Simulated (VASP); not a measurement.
# Zr2CN (R-3m) in VASP: notebook

Aim: see how the results for Zr2CN move with the level of theory and the settings. Levels: BLYP, PBEsol, LDA. Tasks: single point.

All numbers are computed with VASP 6.6.1; they aren't measurements. Logs are shortened: lines on timing, memory, paths and dates and some standing lists are left out, and cuts for length are marked.

**1. The cell of the first run**

The structure is trigonal, space group R-3m (No. 166). The conventional cell has a = 3.290 Å, b = 3.290 Å, c = 16.118 Å, α = 90.00°, β = 90.00°, γ = 120.00°. Within 3.1 Å of Zr (site symmetry 3m) lie 3 C at 2.32 Å and 3 N at 2.34 Å. Within 3.1 Å of C (site symmetry -3m) lie 6 Zr at 2.32 Å. Within 3.1 Å of N (site symmetry -3m) lie 6 Zr at 2.34 Å.

**2. Single point, BLYP**

INCAR

```
PREC = Accurate
ENCUT = 520
EDIFF = 1E-6
ISMEAR = -1
SIGMA = 0.1
LREAL = False
LASPH = True
NELM = 60
ALGO = Normal
ISIF = 2
LWAVE = False
LCHARG = True
GGA = B5
ALDAX = 1.0
AGGAX = 1.0
AGGAC = 1.0
ALDAC = 0.0
LELF = True
LVHAR = True
NBANDS = 24
```

KPOINTS

```
regular mesh
0
Gamma
  7 7 7
```

POSCAR

```
Zr2CN
1.0
    1.6449828000      0.9497312600      5.3726182900
   -1.6449828000      0.9497312600      5.3726182900
    0.0000000000     -1.8994625200      5.3726182900
Zr C N
2 1 1
Direct
    0.7490672600      0.7490672600      0.7490672600
    0.2509327400      0.2509327400      0.2509327400
    0.0000000000      0.0000000000      0.0000000000
    0.5000000000      0.5000000000      0.5000000000
```

Potentials or basis: VASP PAW PBE potentials, release 64 (Zr_sv, C, N).

Command:

```sh
$ cat potpaw_PBE.64/Zr_sv/POTCAR potpaw_PBE.64/C/POTCAR potpaw_PBE.64/N/POTCAR > POTCAR
$ mpirun -np 1 vasp_std > vasp.out
```

OUTCAR:

```text
PREC = Accurate
   ENCUT = 520
   EDIFF = 1E-6
   ISMEAR = -1
   LREAL = False
   LASPH = True
   NELM = 60
   ISIF = 2
   GGA = B5

 ion  position               nearest neighbor table
   1  0.749  0.749  0.749-   3 2.32   3 2.32   3 2.32   4 2.34   4 2.34   4 2.34   2 3.27   2 3.27
                             2 3.27   2 3.31   2 3.31   2 3.31
   2  0.251  0.251  0.251-   3 2.32   3 2.32   3 2.32   4 2.34   4 2.34   4 2.34   1 3.27   1 3.27
                             1 3.27   1 3.31   1 3.31   1 3.31
   3  0.000  0.000  0.000-   1 2.32   2 2.32   1 2.32   1 2.32   2 2.32   2 2.32
   4  0.500  0.500  0.500-   2 2.34   1 2.34   2 2.34   2 2.34   1 2.34   1 2.34

  LATTYP: Found a trigonal (rhomboedric) cell.
 ALAT       =     5.6985072755
 COS(alpha) =     0.8333403358

  Lattice vectors:

 A1 = (   1.6449828000,   0.9497312600,   5.3726182900)
 A2 = (  -1.6449828000,   0.9497312600,   5.3726182900)
 A3 = (   0.0000000000,  -1.8994625200,   5.3726182900)

Analysis of symmetry for initial positions (statically):
=====================================================================
 Subroutine PRICEL returns:
 Original cell was already a primitive cell.

 Routine SETGRP: Setting up the symmetry group for a
 trigonal (rhombohedral) supercell.

 Subroutine GETGRP returns: Found 12 space group operations
 (whereof 12 operations were pure point group operations)
 out of a pool of 12 trial point group operations.

The static configuration has the point symmetry D_3d.

Analysis of symmetry for dynamics (positions and initial velocities):
=====================================================================
 Subroutine PRICEL returns:
 Original cell was already a primitive cell.

 Routine SETGRP: Setting up the symmetry group for a
 trigonal (rhombohedral) supercell.

 Subroutine GETGRP returns: Found 12 space group operations
 (whereof 12 operations were pure point group operations)
 out of a pool of 12 trial point group operations.

The dynamic configuration has the point symmetry D_3d.

 Subroutine INISYM returns: Found 12 space group operations
 (whereof 12 operations are pure point group operations),
 and found     1 'primitive' translations

----------------------------------------------------------------------------------------

                                     Primitive cell

[... 91 lines left out ...]
   LASPH  =      T    aspherical Exc in radial PAW
   ENCUT  =  520.0 eV  38.22 Ry    6.18 a.u.  10.60 10.60 10.60*2*pi/ulx,y,z
   NELM   =     60;   NELMIN=  2; NELMDL= -5     # of ELM steps
   EDIFF  = 0.1E-05   stopping-criterion for ELM
   LREAL  =      F    real-space projection
   EDIFFG = 0.1E-04   stopping-criterion for IOM
   NSW    =      0    number of steps for IOM
   IBRION =     -1    ionic relax: 0-MD 1-quasi-New 2-CG
   NFREE  =      0    steps in history (QN), initial steepest desc. (CG)
   ISIF   =      2    stress and relaxation
   ISYM   =      2    0-nonsym 1-usesym 2-fastsym
   POTIM  = 0.5000    time-step for ionic-motion
   TEBEG  =    0.0;   TEEND  =   0.0 temperature during run
   PSTRESS=    0.0 pullay stress
   NELECT =      33.0000    total number of electrons
   NUPDOWN=      -1.0000    fix difference up-down
   EMIN   =  10.00;   EMAX   =-10.00  energy-range for DOS
   EFERMI =   0.00;   METHOD = LEGACY
   ISMEAR =    -1;   SIGMA  =   0.10  broadening in eV -4-tet -1-fermi 0-gaus
   EFERMI_NEDOS =   21; number of points for ismear=-14 and -15
   IALGO  =     38    algorithm
   IMIX   =      4    mixing-type and parameters
     AMIX     =   0.40;   BMIX     =  1.00
     AMIX_MAG =   1.60;   BMIX_MAG =  1.00
  volume/ion in A,a.u.               =      12.59        84.96
  Fermi-wavevector in a.u.,A,eV,Ry     =   1.421935  2.687067 27.509602  2.021899
  Thomas-Fermi vector in A             =   2.542692
   LORBIT       =      0    0 simple, 1 ext, 2 COOP (PROOUT), +10 PAW based schemes
   GGA     = B5    functional components
   LHFCALC =     F    Hartree Fock is set to
   AEXX    =    0.0000 exact exchange contribution
   IVDW    =     0    specifies the selected vdW correction
   LEPSILON=     F    determine dielectric tensor
   LRPA    =     F    only Hartree local field effects (RPA)
 non-spin polarized calculation
  energy-cutoff  :      520.00
  volume of cell :       50.36
 maximum number of plane-waves:      1374
   NGX = 21   NGY = 21   NGZ = 21

 number of electron      33.0000001 magnetization

 Free energy of the ion-electron system (eV)
  ---------------------------------------------------
  ext. energy  EPLUGINS =         0.00000000
  ---------------------------------------------------
  free energy    TOTEN  =       -36.67666680 eV

  energy without entropy =      -36.64126153  energy(sigma->0) =      -36.65896416

 E-fermi :  11.3355     XC(G=0): -11.6093

 val. band max:       11.3033379864   @ k =   0.4286   0.0000   0.0000
 cond. band min:      11.3629006771   @ k =   0.1429  -0.0000   0.0000
 fundamental gap:      0.0595626907
 Fermi energy:        11.3354905516

 k-point     1 :       0.0000    0.0000    0.0000
  band No.  band energies     occupation
      1     -37.7477      2.00000
      2     -37.6328      2.00000
      3     -16.4447      2.00000
      4     -15.5816      2.00000
      5     -15.5816      2.00000
      6     -15.5026      2.00000
[... 637 lines left out ...]
     23      15.5207      0.00000
     24      16.0260      0.00000

 [... further k-points ...]

------------------------ aborting loop because EDIFF is reached ----------------------------------------

  FORCE on cell =-STRESS in cart. coord.  units (eV):
  Direction    XX          YY          ZZ          XY          YZ          ZX
  --------------------------------------------------------------------------------------
  -------------------------------------------------------------------------------------
  Total        2.6698783      2.6698783      2.7628012      0.0000000      0.0000000     -0.0000000
  in kB       84.9381339     84.9381334     87.8943358      0.0000000      0.0000000     -0.0000000
  external PRESSURE =      85.9235344 kB  Pullay stress =       0.0000000 kB

 VOLUME and BASIS-vectors are now :
 -----------------------------------------------------------------------------
  energy-cutoff  :      520.00
  volume of cell :       50.36
      direct lattice vectors                 reciprocal lattice vectors
     1.644982800  0.949731260  5.372618290     0.303954546  0.175488239  0.062042996
    -1.644982800  0.949731260  5.372618290    -0.303954546  0.175488239  0.062042996
     0.000000000 -1.899462520  5.372618290     0.000000000 -0.350976479  0.062042996

 POSITION                                       TOTAL-FORCE (eV/Angst)
 -----------------------------------------------------------------------------------
      0.00000      0.00000     12.07336         0.000000      0.000000     -0.006985
      0.00000      0.00000      4.04450         0.000000     -0.000000      0.006985
      0.00000      0.00000      0.00000         0.000000      0.000000      0.000000
      0.00000      0.00000      8.05893        -0.000000     -0.000000      0.000000
 -----------------------------------------------------------------------------------
    total drift:                               -0.000000      0.000000      0.000000

  FREE ENERGIE OF THE ION-ELECTRON SYSTEM (eV)
  ---------------------------------------------------
  free  energy   TOTEN  =       -36.6766668034 eV

  energy  without entropy=      -36.6412615257  energy(sigma->0) =      -36.65896416
```

stdout:

```text
POSCAR found type information on POSCAR ZrC N
 POSCAR found :  3 types and       4 ions
 scaLAPACK will be used
 -----------------------------------------------------------------------------
|                                                                             |
|                                                                             |
|     You enforced a specific xc type in the INCAR file but a different       |
|     I HOPE YOU KNOW WHAT YOU ARE DOING!                                     |
|                                                                             |
 -----------------------------------------------------------------------------

 LDA part: xc-table for (Slater(with rela. corr.)+VWN5), standard interpolation
 POSCAR, INCAR and KPOINTS ok, starting setup
 FFT: planning ... GRIDC
 FFT: planning ... GRID_SOFT
 FFT: planning ... GRID
 WAVECAR not read
 entering main loop
```

Run time: 2.4 min. Hardware: 1 thread of AMD EPYC 7R13 (Zen 3), shared host; peak memory 0.25 GiB.

Results:

```
Free energy            : -36.6767 eV
Pressure               : 8.6 GPa
Largest force          : 0.007 eV/Å
Band gap on the k mesh : zero (an odd number of electrons rules out a gap without spin polarisation)
```

Forces on the atoms (eV/Å):
```
Zr   0.000  0.000 -0.007
Zr   0.000  0.000  0.007
C    0.000  0.000  0.000
N    0.000  0.000  0.000
```

Levels at points of the mesh, in eV from the Fermi level:
| k point | band 15 | band 16 | band 17 | band 18 | band 19 | band 20 |
| --- | --- | --- | --- | --- | --- | --- |
| (0.00, 0.00, 0.00) | -0.89 | -0.89 | 0.19 | 0.19 | 0.19 | 1.99 |

Caveat: the cell stands under pressure; the PAW data sets were made with another functional, which shifts forces and pressure a little.

**3. Single point, PBEsol**

INCAR

```
PREC = Accurate
ENCUT = 520
EDIFF = 1E-6
ISMEAR = -1
SIGMA = 0.1
LREAL = F
LASPH = T
NELM = 60
ALGO = Normal
ISIF = 2
LWAVE = F
LCHARG = F
GGA = PS
NBANDS = 24
```

KPOINTS is that of step 2.

POSCAR is that of step 2.

Potentials or basis: VASP PAW PBE potentials, release 64 (Zr_sv, C, N).

Command:

```sh
$ cat potpaw_PBE.64/Zr_sv/POTCAR potpaw_PBE.64/C/POTCAR potpaw_PBE.64/N/POTCAR > POTCAR
$ mpirun -np 1 vasp_std > vasp.out
```

OUTCAR:

```text
PREC = Accurate
   ENCUT = 520
   EDIFF = 1E-6
   ISMEAR = -1
   LREAL = F
   LASPH = T
   NELM = 60
   ISIF = 2
   GGA = PS

 ion  position               nearest neighbor table
   1  0.749  0.749  0.749-   3 2.32   3 2.32   3 2.32   4 2.34   4 2.34   4 2.34   2 3.27   2 3.27
                             2 3.27   2 3.31   2 3.31   2 3.31
   2  0.251  0.251  0.251-   3 2.32   3 2.32   3 2.32   4 2.34   4 2.34   4 2.34   1 3.27   1 3.27
                             1 3.27   1 3.31   1 3.31   1 3.31
   3  0.000  0.000  0.000-   1 2.32   2 2.32   1 2.32   1 2.32   2 2.32   2 2.32
   4  0.500  0.500  0.500-   2 2.34   1 2.34   2 2.34   2 2.34   1 2.34   1 2.34

  LATTYP: Found a trigonal (rhomboedric) cell.
 ALAT       =     5.6985072755
 COS(alpha) =     0.8333403358

  Lattice vectors:

 A1 = (   1.6449828000,   0.9497312600,   5.3726182900)
 A2 = (  -1.6449828000,   0.9497312600,   5.3726182900)
 A3 = (   0.0000000000,  -1.8994625200,   5.3726182900)

Analysis of symmetry for initial positions (statically):
=====================================================================
 Subroutine PRICEL returns:
 Original cell was already a primitive cell.

 Routine SETGRP: Setting up the symmetry group for a
 trigonal (rhombohedral) supercell.

 Subroutine GETGRP returns: Found 12 space group operations
 (whereof 12 operations were pure point group operations)
 out of a pool of 12 trial point group operations.

The static configuration has the point symmetry D_3d.

Analysis of symmetry for dynamics (positions and initial velocities):
=====================================================================
 Subroutine PRICEL returns:
 Original cell was already a primitive cell.

 Routine SETGRP: Setting up the symmetry group for a
 trigonal (rhombohedral) supercell.

 Subroutine GETGRP returns: Found 12 space group operations
[... 122 lines left out ...]
   ISMEAR =    -1;   SIGMA  =   0.10  broadening in eV -4-tet -1-fermi 0-gaus
   EFERMI_NEDOS =   21; number of points for ismear=-14 and -15
   IALGO  =     38    algorithm
   IMIX   =      4    mixing-type and parameters
     AMIX     =   0.40;   BMIX     =  1.00
     AMIX_MAG =   1.60;   BMIX_MAG =  1.00
  volume/ion in A,a.u.               =      12.59        84.96
  Fermi-wavevector in a.u.,A,eV,Ry     =   1.421935  2.687067 27.509602  2.021899
  Thomas-Fermi vector in A             =   2.542692
   LORBIT       =      0    0 simple, 1 ext, 2 COOP (PROOUT), +10 PAW based schemes
   GGA     = PS    functional components
   LHFCALC =     F    Hartree Fock is set to
   AEXX    =    0.0000 exact exchange contribution
   IVDW    =     0    specifies the selected vdW correction
   LEPSILON=     F    determine dielectric tensor
   LRPA    =     F    only Hartree local field effects (RPA)
 non-spin polarized calculation
  energy-cutoff  :      520.00
  volume of cell :       50.36
 maximum number of plane-waves:      1374
   NGX = 21   NGY = 21   NGZ = 21

 number of electron      33.0000001 magnetization

 Free energy of the ion-electron system (eV)
  ---------------------------------------------------
  ext. energy  EPLUGINS =         0.00000000
  ---------------------------------------------------
  free energy    TOTEN  =       -42.29437679 eV

  energy without entropy =      -42.26053659  energy(sigma->0) =      -42.27745669

 E-fermi :  10.6559     XC(G=0): -12.4349

 val. band max:       10.6089208060   @ k =  -0.4286   0.4286   0.2857
 cond. band min:      10.6821714072   @ k =   0.1429  -0.0000   0.0000
 fundamental gap:      0.0732506012
 Fermi energy:        10.6558732814

 k-point     1 :       0.0000    0.0000    0.0000
  band No.  band energies     occupation
      1     -38.2140      2.00000
      2     -38.0960      2.00000
      3     -16.8989      2.00000
      4     -15.9989      2.00000
      5     -15.9989      2.00000
      6     -15.9161      2.00000
[... 637 lines left out ...]
     23      14.9693      0.00000
     24      15.4223      0.00000

 [... further k-points ...]

------------------------ aborting loop because EDIFF is reached ----------------------------------------

  FORCE on cell =-STRESS in cart. coord.  units (eV):
  Direction    XX          YY          ZZ          XY          YZ          ZX
  --------------------------------------------------------------------------------------
  -------------------------------------------------------------------------------------
  Total       -1.7863881     -1.7863881     -1.7020316      0.0000000      0.0000000      0.0000000
  in kB      -56.8312306    -56.8312303    -54.1475569      0.0000000      0.0000000      0.0000000
  external PRESSURE =     -55.9366726 kB  Pullay stress =       0.0000000 kB

 VOLUME and BASIS-vectors are now :
 -----------------------------------------------------------------------------
  energy-cutoff  :      520.00
  volume of cell :       50.36
      direct lattice vectors                 reciprocal lattice vectors
     1.644982800  0.949731260  5.372618290     0.303954546  0.175488239  0.062042996
    -1.644982800  0.949731260  5.372618290    -0.303954546  0.175488239  0.062042996
     0.000000000 -1.899462520  5.372618290     0.000000000 -0.350976479  0.062042996

 POSITION                                       TOTAL-FORCE (eV/Angst)
 -----------------------------------------------------------------------------------
      0.00000      0.00000     12.07336         0.000000     -0.000000      0.081546
      0.00000      0.00000      4.04450         0.000000      0.000000     -0.081546
      0.00000      0.00000      0.00000         0.000000     -0.000000     -0.000000
      0.00000      0.00000      8.05893        -0.000000      0.000000      0.000000
 -----------------------------------------------------------------------------------
    total drift:                               -0.000000      0.000000      0.000000

  FREE ENERGIE OF THE ION-ELECTRON SYSTEM (eV)
  ---------------------------------------------------
  free  energy   TOTEN  =       -42.2943767935 eV

  energy  without entropy=      -42.2605365876  energy(sigma->0) =      -42.27745669
```

OSZICAR:

```text
N       E                     dE             d eps       ncg     rms          rms(c)
DAV:   1     0.269384602853E+03    0.26938E+03   -0.17525E+04  2112   0.137E+03
DAV:   2    -0.270640645177E+02   -0.29645E+03   -0.28133E+03  2528   0.391E+02
DAV:   3    -0.485068487131E+02   -0.21443E+02   -0.21267E+02  3816   0.881E+01
DAV:   4    -0.491835881030E+02   -0.67674E+00   -0.67629E+00  2480   0.151E+01
DAV:   5    -0.492120986874E+02   -0.28511E-01   -0.28508E-01  3400   0.224E+00    0.304E+01
DAV:   6    -0.424884472975E+02    0.67237E+01   -0.32451E+01  2472   0.302E+01    0.120E+01
DAV:   7    -0.423462907121E+02    0.14216E+00   -0.24231E+00  3336   0.809E+00    0.787E+00
DAV:   8    -0.423020051295E+02    0.44286E-01   -0.26983E-01  2688   0.351E+00    0.702E-01
DAV:   9    -0.422939508766E+02    0.80543E-02   -0.51722E-02  2792   0.146E+00    0.419E-01
DAV:  10    -0.422943792462E+02   -0.42837E-03   -0.65319E-03  2600   0.574E-01    0.315E-01
DAV:  11    -0.422943886874E+02   -0.94413E-05   -0.13306E-03  2880   0.259E-01    0.387E-02
DAV:  12    -0.422943796773E+02    0.90101E-05   -0.65539E-05  2840   0.576E-02    0.291E-02
DAV:  13    -0.422943766596E+02    0.30177E-05   -0.96928E-06  3024   0.174E-02    0.246E-03
DAV:  14    -0.422943767935E+02   -0.13385E-06   -0.43950E-07  1456   0.481E-03
   1 F= -.42294377E+02 E0= -.42277457E+02  d E =-.338402E-01
```

Wall time 1.9 min (1 thread of AMD EPYC 7R13 (Zen 3), shared host); peak memory 0.25 GiB.

What came out:

| Property | Result |
| --- | --- |
| Free energy | -42.2944 eV |
| Pressure | -5.6 GPa |
| Largest force | 0.082 eV/Å |
| Band gap on the k mesh | zero (an odd number of electrons rules out a gap without spin polarisation) |

Forces in eV/Å, atoms in the order of the input:
```
Zr   0.000  0.000  0.082
Zr   0.000  0.000 -0.082
C    0.000  0.000  0.000
N    0.000  0.000  0.000
```

Stress tensor (GPa, compression positive):
```
-5.68  0.00  0.00
 0.00 -5.68  0.00
 0.00  0.00 -5.41
```

Caveat: the cell stands under tension; the PAW data sets were made with another functional, which shifts forces and pressure a little.

[end of part 1 of 2]
